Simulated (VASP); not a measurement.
Computed with RPBE GGA, VASP's PBE PAW potentials (set 64) (plane waves; VASP 6.6.1). For the first row: Run with 520 eV cut-off, 8×8×8 Γ-centred mesh, first-order Methfessel-Paxton smearing of 0.10 eV, potentials Cu Au.

```json
[
 {"system": "Cu3Au (L1_2)", "energy (eV/atom)": "-3.1478"},
 {"system": "Cu (fcc)", "energy (eV/atom)": "-3.2529"},
 {"system": "Au (fcc)", "energy (eV/atom)": "-2.6347"}
]
```

The references are the elements' solids at the same level; no temperature or zero-point terms are added.  Spin-orbit coupling is left out.

Task: What is the formation energy per atom of Cu3Au?

Result: The formation energy is the alloy's energy less the weighted average of the references: -3.1478 − (3×(-3.2529) + 1×(-2.6347))/4 = -0.049 eV/atom. Measured: -0.074 eV/atom at 320 K (as given by Niraj K. Nepal et al., Physical Review B (2019), arXiv:1905.09348).
